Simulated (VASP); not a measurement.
# Settings for Nb: energy along a vibration (SMASS = -2)

Nb, Fm-3m (no. 225), atoms displaced along the mode, 2 atoms in the cell. PBE, energy along a line of displacements; PAW potentials Nb_pv (PBE set). VASP 6.6.1.

Wanted: harmonic frequency within 1 %.

Space group without the displacement: Fm-3m (no. 225); Mode: longitudinal mode at X.

POSCAR of the starting run:
```
Nb
1.0
    2.1150000000      2.1150000000      0.0000000000
   -2.1150000000      2.1150000000      0.0000000000
    0.0000000000      0.0000000000      4.2300000000
Nb
2
Direct
    0.0000000000      0.0000000000     -0.0094562648
    0.5000000000      0.5000000000      0.5094562648

    0.0000000000   0.0000000000   0.0100000000
    0.0000000000   0.0000000000  -0.0100000000
```

The series start from k mesh: 7 × 7 × 5; Cutoff (eV): 280; Step along the mode (Å): 0.02; Electronic threshold (eV): 1e-7. Each series keeps the choices made before it, and each single choice may use up half of a tolerance.

## k mesh

| k mesh | Harmonic frequency (THz) | Time (s) |
|---|---|---|
| 3 × 3 × 2 | -6.929 | 15 |
| 4 × 4 × 3 | 5.917 | 20 |
| 5 × 5 × 4 | 5.105 | 34 |
| 7 × 7 × 5 | 5.006 | 63 |
| 8 × 8 × 6 | 6.345 | 113 |
| 10 × 10 × 7 | 5.573 | 179 |
| 13 × 13 × 9 (reference) | 5.165 | 344 |

## Cutoff (eV)

| Cutoff (eV) | Harmonic frequency (THz) | Time (s) |
|---|---|---|
| 150 | 4.544 | 117 |
| 180 | 5.399 | 188 |
| 210 | 5.073 | 215 |
| 250 | 5.077 | 294 |
| 280 | 5.165 | 344 |
| 320 (reference) | 5.218 | 530 |

## Question

The rows run from the loosest to the tightest. For each series: choose the loosest value from which every tighter one stays within half of the tolerance.

## Answer

- k mesh: 13 × 13 × 9, the tightest run, since the next looser one is off by more than half of the tolerance (convergence isn't shown beyond it)
- Cutoff (eV): 320, the tightest run, since the next looser one is off by more than half of the tolerance (convergence isn't shown beyond it)

Also changed on the way, by series that aren't shown: Step along the mode (Å): 0.01.

The chosen settings are those of the reference run.

## The input

INCAR:
```
SYSTEM = Nb
GGA = PE
PREC = Accurate
ENCUT = 320
EDIFF = 1E-7
ALGO = Normal
LREAL = .False.
LASPH = .True.
ISMEAR = 1
SIGMA = 0.15
ISYM = 0
LWAVE = .False.
LCHARG = .False.
IBRION = 0
SMASS = -2
POTIM = 1
NSW = 9
NELMIN = 4
IWAVPR = 11
KPAR = 2
```

KPOINTS:
```
Automatic mesh
0
Gamma
  13 13 9
  0 0 0
```

POSCAR:
```
Nb
1.0
    2.1150000000      2.1150000000      0.0000000000
   -2.1150000000      2.1150000000      0.0000000000
    0.0000000000      0.0000000000      4.2300000000
Nb
2
Direct
    0.0000000000      0.0000000000     -0.0047281324
    0.5000000000      0.5000000000      0.5047281324

    0.0000000000   0.0000000000   0.0050000000
    0.0000000000   0.0000000000  -0.0050000000
```

Commands:
```
cat potpaw_PBE.64/Nb_pv/POTCAR > POTCAR
mpirun -np 2 vasp_std > vasp.out
```

Limits: NELMIN = 4 forces that many electronic steps, so a loose EDIFF looks better here than it is.

The chosen input took VASP 6.6.1 1034 s on 2 cores (AMD EPYC 7R43 (Zen 3)), a shared host.
